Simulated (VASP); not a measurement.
# Dynamics of H3C2 at finite temperature

Wanted: temperature, pressure and structure of H3C2 along a short trajectory. The start is a cell from a database of measured crystal structures.

Program: VASP 6.6.1. Level of theory: PBEsol; plane waves and PAW (C, H). Results are calculated unless marked as measured.

## 1. Starting point

The structure is monoclinic, space group C2/m (No. 12). Conventional cell: a = 7.159 Å, b = 6.455 Å, c = 4.078 Å, α = 90.00°, β = 101.05°, γ = 90.00°. Nearest to C lie 3 H at 1.07 to 1.09 Å and 1 C at 1.47 Å. Nearest to C lie 2 C at 1.20 to 1.47 Å. H has 1 C at 1.07 Å nearest. Nearest to H lie 1 C at 1.09 Å. Farther neighbours are not listed.

Coordinates:

```cif
data_structure
_symmetry_space_group_name_H-M 'C2/m'
_symmetry_Int_Tables_number 12
_cell_length_a 7.1589
_cell_length_b 6.4553
_cell_length_c 4.0782
_cell_angle_alpha 90.000
_cell_angle_beta 101.054
_cell_angle_gamma 90.000
_cell_volume 184.97
loop_
_atom_site_label
_atom_site_type_symbol
_atom_site_symmetry_multiplicity
_atom_site_Wyckoff_symbol
_atom_site_fract_x
_atom_site_fract_y
_atom_site_fract_z
_atom_site_occupancy
C1 C 4 i 0.22680 0.50000 0.71900 1
C2 C 4 i 0.42130 0.50000 0.91610 1
H1 H 8 j 0.85120 0.36580 0.22810 1
H2 H 4 i 0.23000 0.50000 0.45250 1
```

## 2. Relax the host

The later steps need the crystal at this functional's own lattice; a raised cutoff keeps the stress reliable while the cell changes.

The input, INCAR:

```
SYSTEM = H3C2
PREC = Normal
ENCUT = 520
EDIFF = 1E-05
NELM = 120
ISMEAR = 0
SIGMA = 0.1
LREAL = Auto
ALGO = Fast
GGA = PS
NBANDS = 21
LORBIT = 11
LWAVE = .FALSE.
LCHARG = .FALSE.
KPAR = 4
LASPH = .TRUE.
IBRION = 2
NSW = 40
ISIF = 3
EDIFFG = -0.03
POTIM = 0.4
```

The input, POSCAR:

```
H3C2
1.0
    3.5794450000     -3.2276450000      0.0000000000
    3.5794450000      3.2276450000      0.0000000000
   -0.7818911305      0.0000000000      4.0025240002
C H
4 6
Direct
    0.7268000000      0.7268000000      0.7190000000
    0.2732000000      0.2732000000      0.2810000000
    0.9213000000      0.9213000000      0.9161000000
    0.0787000000      0.0787000000      0.0839000000
    0.4854000000      0.2170000000      0.2281000000
    0.7830000000      0.5146000000      0.7719000000
    0.5146000000      0.7830000000      0.7719000000
    0.2170000000      0.4854000000      0.2281000000
    0.7300000000      0.7300000000      0.4525000000
    0.2700000000      0.2700000000      0.5475000000
```

The input, KPOINTS:

```
Automatic mesh
0
Gamma
3 3 4
0 0 0
```

Potentials, in the order of the species: C and H (PBE family, release 64).

The run is started by

```bash
> mpirun -np 4 vasp_std
```

Output:

```text
[banner, memory and clock lines left out]
running    4 mpi-ranks, on    1 nodes
 distrk:  each k-point on    1 cores,    4 groups
 distr:  one band on    1 cores,    1 groups

 POSCAR found type information on POSCAR C H
 POSCAR found :  2 types and      10 ions
|                                                                             |
|               ----> ADVICE to this user running VASP <----                  |
|                                                                             |
|     You enforced a specific xc type in the INCAR file but a different       |
|     [... a line on the potential file left out ...]
|     I HOPE YOU KNOW WHAT YOU ARE DOING!                                     |
|                                                                             |

 LDA part: xc-table for (Slater+PW92), standard interpolation
 POSCAR, INCAR and KPOINTS ok, starting setup
 FFT: planning ... GRIDC
 FFT: planning ... GRID_SOFT
 FFT: planning ... GRID
 WAVECAR not read
 entering main loop
       N       E                     dE             d eps       ncg     rms          rms(c)
DAV:   1     0.436533055535E+02    0.43653E+02   -0.95190E+03   588   0.878E+02
DAV:   2    -0.576085244565E+02   -0.10126E+03   -0.98857E+02   746   0.180E+02
DAV:   3    -0.639326072772E+02   -0.63241E+01   -0.62910E+01   763   0.432E+01
DAV:   4    -0.640064270497E+02   -0.73820E-01   -0.73784E-01   752   0.554E+00
DAV:   5    -0.640072554002E+02   -0.82835E-03   -0.82831E-03   775   0.555E-01    0.132E+01
RMM:   6    -0.583534289557E+02    0.56538E+01   -0.62436E+00   588   0.113E+01    0.663E+00
RMM:   7    -0.574860510438E+02    0.86738E+00   -0.39473E+00   588   0.964E+00    0.284E+00
RMM:   8    -0.574504612635E+02    0.35590E-01   -0.26685E-01   588   0.288E+00    0.635E-01
RMM:   9    -0.574432513839E+02    0.72099E-02   -0.55022E-02   588   0.137E+00    0.188E-01
RMM:  10    -0.574455237508E+02   -0.22724E-02   -0.21106E-02   588   0.765E-01    0.247E-01
RMM:  11    -0.574442116897E+02    0.13121E-02   -0.46222E-03   588   0.362E-01    0.273E-02
RMM:  12    -0.574443154646E+02   -0.10377E-03   -0.64290E-04   591   0.167E-01    0.349E-02
RMM:  13    -0.574442893184E+02    0.26146E-04   -0.96948E-05   587   0.596E-02    0.180E-02
RMM:  14    -0.574442882136E+02    0.11048E-05   -0.47452E-05   577   0.361E-02
   1 F= -.57444288E+02 E0= -.57444288E+02  d E =-.574443E+02
 curvature:   0.00 expect dE= 0.000E+00 dE for cont linesearch  0.000E+00
 trial: gam= 0.00000 g(F)=  0.660E+00 g(S)=  0.465E-01 ort = 0.000E+00 (trialstep = 0.100E+01)
 search vector abs. value=  0.707E+00
 bond charge predicted
       N       E                     dE             d eps       ncg     rms          rms(c)
DAV:   1    -0.563481479306E+02    0.10961E+01   -0.64724E+01   653   0.490E+01    0.309E+00
RMM:   2    -0.562731017867E+02    0.75046E-01   -0.11187E+00   588   0.675E+00    0.157E+00
RMM:   3    -0.562287667113E+02    0.44335E-01   -0.27089E-01   588   0.333E+00    0.491E-01
RMM:   4    -0.562306004552E+02   -0.18337E-02   -0.34540E-02   590   0.136E+00    0.311E-01
RMM:   5    -0.562311765885E+02   -0.57613E-03   -0.70771E-03   591   0.593E-01    0.153E-01
RMM:   6    -0.562313097826E+02   -0.13319E-03   -0.16170E-03   595   0.266E-01    0.923E-02
RMM:   7    -0.562313334767E+02   -0.23694E-04   -0.35423E-04   594   0.124E-01    0.173E-02
RMM:   8    -0.562313347265E+02   -0.12498E-05   -0.99668E-05   574   0.621E-02
   2 F= -.56231335E+02 E0= -.56231335E+02  d E =0.121295E+01
 trial-energy change:    1.212953  1 .order    1.093325   -0.706501    2.893151
 step:   0.1684(harm=  0.1963)  dis= 0.01149  next Energy=   -57.503188 (dE=-0.589E-01)
 bond charge predicted
       N       E                     dE             d eps       ncg     rms          rms(c)
DAV:   1    -0.575966646122E+02   -0.13653E+01   -0.45195E+01   618   0.413E+01    0.259E+00
RMM:   2    -0.575342428059E+02    0.62422E-01   -0.76613E-01   588   0.568E+00    0.135E+00
RMM:   3    -0.575005689751E+02    0.33674E-01   -0.20940E-01   588   0.288E+00    0.263E-01
RMM:   4    -0.575018627494E+02   -0.12938E-02   -0.20904E-02   588   0.109E+00    0.177E-01
RMM:   5    -0.575022275645E+02   -0.36482E-03   -0.47584E-03   588   0.498E-01    0.117E-01
RMM:   6    -0.575023778492E+02   -0.15028E-03   -0.13485E-03   601   0.229E-01    0.699E-02
RMM:   7    -0.575023737858E+02    0.40635E-05   -0.19979E-04   595   0.922E-02    0.236E-02
RMM:   8    -0.575023642560E+02    0.95298E-05   -0.59611E-05   576   0.463E-02
   3 F= -.57502364E+02 E0= -.57502364E+02  d E =-.580760E-01
 curvature:  -0.10 expect dE=-0.205E-01 dE for cont linesearch -0.912E-04
 trial: gam= 0.33288 g(F)=  0.194E+00 g(S)=  0.160E-01 ort =-0.256E-01 (trialstep = 0.834E+00)
 search vector abs. value=  0.271E+00
 bond charge predicted
       N       E                     dE             d eps       ncg     rms          rms(c)
DAV:   1    -0.574532819142E+02    0.49092E-01   -0.79868E+00   598   0.186E+01    0.127E+00
RMM:   2    -0.574316975341E+02    0.21584E-01   -0.23544E-01   588   0.324E+00    0.697E-01
RMM:   3    -0.574233533908E+02    0.83441E-02   -0.58226E-02   588   0.134E+00    0.176E-01
RMM:   4    -0.574232678890E+02    0.85502E-04   -0.63767E-03   588   0.528E-01    0.122E-01
RMM:   5    -0.574232791766E+02   -0.11288E-04   -0.15303E-03   590   0.260E-01    0.461E-02
RMM:   6    -0.574232973582E+02   -0.18182E-04   -0.56502E-04   592   0.128E-01    0.275E-02
RMM:   7    -0.574232938157E+02    0.35426E-05   -0.86128E-05   534   0.545E-02
   4 F= -.57423294E+02 E0= -.57423294E+02  d E =0.790704E-01
 trial-energy change:    0.079070  1 .order    0.075133   -0.167567    0.317832
 step:   0.2788(harm=  0.2878)  dis= 0.00949  next Energy=   -57.530233 (dE=-0.279E-01)
 bond charge predicted
       N       E                     dE             d eps       ncg     rms          rms(c)
DAV:   1    -0.575443060273E+02   -0.12101E+00   -0.35482E+00   598   0.125E+01    0.846E-01
RMM:   2    -0.575339439842E+02    0.10362E-01   -0.10452E-01   588   0.217E+00    0.464E-01
RMM:   3    -0.575302792866E+02    0.36647E-02   -0.25403E-02   588   0.888E-01    0.116E-01
RMM:   4    -0.575302570342E+02    0.22252E-04   -0.26966E-03   588   0.349E-01    0.737E-02
RMM:   5    -0.575302548567E+02    0.21775E-05   -0.61818E-04   588   0.171E-01    0.224E-02
RMM:   6    -0.575302656146E+02   -0.10758E-04   -0.22397E-04   573   0.820E-02    0.126E-02
RMM:   7    -0.575302651247E+02    0.48989E-06   -0.34485E-05   499   0.351E-02
   5 F= -.57530265E+02 E0= -.57530265E+02  d E =-.279009E-01
 curvature:  -0.19 expect dE=-0.226E-02 dE for cont linesearch -0.152E-05
 trial: gam= 0.00490 g(F)=  0.102E-01 g(S)=  0.145E-02 ort =-0.146E-02 (trialstep = 0.723E+00)
 search vector abs. value=  0.117E-01
 bond charge predicted
       N       E                     dE             d eps       ncg     rms          rms(c)
DAV:   1    -0.575304345220E+02   -0.16891E-03   -0.43039E-01   648   0.412E+00    0.205E-01
RMM:   2    -0.575300527614E+02    0.38176E-03   -0.59777E-03   588   0.511E-01    0.116E-01
RMM:   3    -0.575298338147E+02    0.21895E-03   -0.15357E-03   588   0.241E-01    0.226E-02
RMM:   4    -0.575298419702E+02   -0.81555E-05   -0.15936E-04   589   0.915E-02    0.122E-02
RMM:   5    -0.575298448343E+02   -0.28642E-05   -0.39245E-05   517   0.432E-02
   6 F= -.57529845E+02 E0= -.57529845E+02  d E =0.420290E-03
 trial-energy change:    0.000420  1 .order    0.000211   -0.008426    0.008848
 step:   0.3394(harm=  0.3525)  dis= 0.00361  next Energy=   -57.532222 (dE=-0.196E-02)
 bond charge predicted
       N       E                     dE             d eps       ncg     rms          rms(c)
DAV:   1    -0.575323668343E+02   -0.25249E-02   -0.12122E-01   613   0.219E+00    0.111E-01
RMM:   2    -0.575322451084E+02    0.12173E-03   -0.16430E-03   588   0.268E-01    0.616E-02
RMM:   3    -0.575321816677E+02    0.63441E-04   -0.43380E-04   588   0.127E-01    0.118E-02
RMM:   4    -0.575321839357E+02   -0.22679E-05   -0.44895E-05   555   0.480E-02
   7 F= -.57532184E+02 E0= -.57532184E+02  d E =-.191881E-02
 curvature:  -0.18 expect dE=-0.157E-02 dE for cont linesearch -0.315E-07
 trial: gam= 0.76634 g(F)=  0.846E-02 g(S)=  0.442E-03 ort =-0.456E-04 (trialstep = 0.480E+00)
 search vector abs. value=  0.157E-01
 bond charge predicted
       N       E                     dE             d eps       ncg     rms          rms(c)
DAV:   1    -0.575319326685E+02    0.24900E-03   -0.17574E-01   598   0.279E+00    0.162E-01
RMM:   2    -0.575317321685E+02    0.20050E-03   -0.24345E-03   588   0.334E-01    0.887E-02
RMM:   3    -0.575316247496E+02    0.10742E-03   -0.68761E-04   588   0.151E-01    0.164E-02
RMM:   4    -0.575316250011E+02   -0.25154E-06   -0.74389E-05   535   0.597E-02
   8 F= -.57531625E+02 E0= -.57531625E+02  d E =0.558935E-03
 trial-energy change:    0.000559  1 .order    0.000513   -0.004260    0.005286
 step:   0.2109(harm=  0.2143)  dis= 0.00194  next Energy=   -57.533115 (dE=-0.932E-03)
 bond charge predicted
       N       E                     dE             d eps       ncg     rms          rms(c)
DAV:   1    -0.575332059735E+02   -0.15812E-02   -0.55265E-02   608   0.156E+00    0.928E-02
RMM:   2    -0.575331515516E+02    0.54422E-04   -0.71271E-04   588   0.180E-01    0.502E-02
RMM:   3    -0.575331215069E+02    0.30045E-04   -0.20049E-04   588   0.815E-02    0.875E-03
RMM:   4    -0.575331215097E+02   -0.28602E-08   -0.21305E-05   469   0.320E-02
   9 F= -.57533122E+02 E0= -.57533122E+02  d E =-.937574E-03
 curvature:  -0.19 expect dE=-0.398E-03 dE for cont linesearch -0.566E-10
 trial: gam= 0.26631 g(F)=  0.190E-02 g(S)=  0.196E-03 ort =-0.216E-05 (trialstep = 0.426E+00)
 search vector abs. value=  0.321E-02
 bond charge predicted
       N       E                     dE             d eps       ncg     rms          rms(c)
DAV:   1    -0.575337899580E+02   -0.66845E-03   -0.10588E-02   658   0.714E-01    0.325E-02
RMM:   2    -0.575337819876E+02    0.79704E-05   -0.15147E-04   587   0.825E-02    0.187E-02
RMM:   3    -0.575337802719E+02    0.17156E-05   -0.34837E-05   517   0.361E-02
  10 F= -.57533780E+02 E0= -.57533780E+02  d E =-.658762E-03
 trial-energy change:   -0.000659  1 .order   -0.000657   -0.000896   -0.000418
 step:   0.8002(harm=  0.8002)  dis= 0.00381  next Energy=   -57.533962 (dE=-0.840E-03)
 bond charge predicted
       N       E                     dE             d eps       ncg     rms          rms(c)
DAV:   1    -0.575339777670E+02   -0.19578E-03   -0.81897E-03   638   0.630E-01    0.304E-02
RMM:   2    -0.575339738553E+02    0.39117E-05   -0.12423E-04   584   0.742E-02    0.180E-02
RMM:   3    -0.575339730286E+02    0.82673E-06   -0.28765E-05   503   0.329E-02
  11 F= -.57533973E+02 E0= -.57533973E+02  d E =-.851519E-03
 curvature:  -0.61 expect dE=-0.631E-03 dE for cont linesearch -0.833E-07
 trial: gam= 0.47795 g(F)=  0.579E-03 g(S)=  0.453E-03 ort = 0.209E-04 (trialstep = 0.501E+00)
 search vector abs. value=  0.179E-02
 bond charge predicted
       N       E                     dE             d eps       ncg     rms          rms(c)
DAV:   1    -0.575343858535E+02   -0.41200E-03   -0.12481E-02   658   0.732E-01    0.380E-02
RMM:   2    -0.575343673958E+02    0.18458E-04   -0.16817E-04   588   0.833E-02    0.215E-02
RMM:   3    -0.575343606818E+02    0.67140E-05   -0.51470E-05   585   0.427E-02
  12 F= -.57534361E+02 E0= -.57534361E+02  d E =-.387653E-03
 trial-energy change:   -0.000388  1 .order   -0.000383   -0.000522   -0.000244
 step:   0.9421(harm=  0.9421)  dis= 0.00211  next Energy=   -57.534464 (dE=-0.491E-03)
 bond charge predicted
       N       E                     dE             d eps       ncg     rms          rms(c)
DAV:   1    -0.575344873878E+02   -0.11999E-03   -0.96300E-03   683   0.643E-01    0.341E-02
RMM:   2    -0.575344742420E+02    0.13146E-04   -0.13802E-04   588   0.751E-02    0.196E-02
RMM:   3    -0.575344692125E+02    0.50295E-05   -0.41724E-05   575   0.386E-02
  13 F= -.57534469E+02 E0= -.57534469E+02  d E =-.496184E-03
 curvature:  -0.81 expect dE=-0.187E-02 dE for cont linesearch -0.919E-08
 trial: gam= 2.27328 g(F)=  0.208E-02 g(S)=  0.238E-03 ort =-0.451E-05 (trialstep = 0.913E-01)
 search vector abs. value=  0.115E-01
 bond charge predicted
       N       E                     dE             d eps       ncg     rms          rms(c)
DAV:   1    -0.575346405257E+02   -0.16628E-03   -0.27095E-03   673   0.344E-01    0.187E-02
RMM:   2    -0.575346364393E+02    0.40863E-05   -0.32137E-05   502   0.375E-02
  14 F= -.57534636E+02 E0= -.57534636E+02  d E =-.167227E-03
 trial-energy change:   -0.000167  1 .order   -0.000166   -0.000211   -0.000120
 step:   0.2127(harm=  0.2127)  dis= 0.00126  next Energy=   -57.534715 (dE=-0.246E-03)
 bond charge predicted
       N       E                     dE             d eps       ncg     rms          rms(c)
DAV:   1    -0.575347076221E+02   -0.67096E-04   -0.46162E-03   643   0.451E-01    0.257E-02
RMM:   2    -0.575347006549E+02    0.69671E-05   -0.50882E-05   558   0.471E-02
  15 F= -.57534701E+02 E0= -.57534701E+02  d E =-.231442E-03
 curvature:  -0.53 expect dE=-0.340E-03 dE for cont linesearch -0.152E-06
 trial: gam= 0.30467 g(F)=  0.179E-03 g(S)=  0.463E-03 ort =-0.574E-04 (trialstep = 0.116E+00)
 search vector abs. value=  0.168E-02
 bond charge predicted
       N       E                     dE             d eps       ncg     rms          rms(c)
DAV:   1    -0.575347677918E+02   -0.60170E-04   -0.50510E-04   713   0.150E-01    0.124E-02
RMM:   2    -0.575347634463E+02    0.43454E-05   -0.14602E-05   358   0.232E-02
  16 F= -.57534763E+02 E0= -.57534763E+02  d E =-.627914E-04
 ZBRENT: can't locate minimum, use default step
 trial-energy change:   -0.000063  1 .order   -0.000068   -0.000072   -0.000064
 step:   0.4623(harm=  0.9965)  dis= 0.00101  next Energy=   -57.535011 (dE=-0.311E-03)
 reached required accuracy - stopping structural energy minimisation
```

Run time: 93 s. Hardware: 4 MPI ranks of AMD EPYC 7R43, shared host; peak memory 0.5 GiB; 5.8 min of CPU time.

Lines that name or quote the potential files are left out of all logs, and their timing lines are given in words.

[end of part 1 of 4]

[Lines on the potential files, build, host, timing and source positions are cut from VASP's logs without a mark.]

[Logs are printed without paths, hosts, clocks, repeated set-up lines and the standing remarks that a program may print on its own settings, such as how far it seeks lower states.]

[Hosts, paths, dates, database ids (printed as entryN), source tags and the programs' standing remarks are cut or masked in the printed files.]

[Runs that stopped without an error message from VASP are left out.]
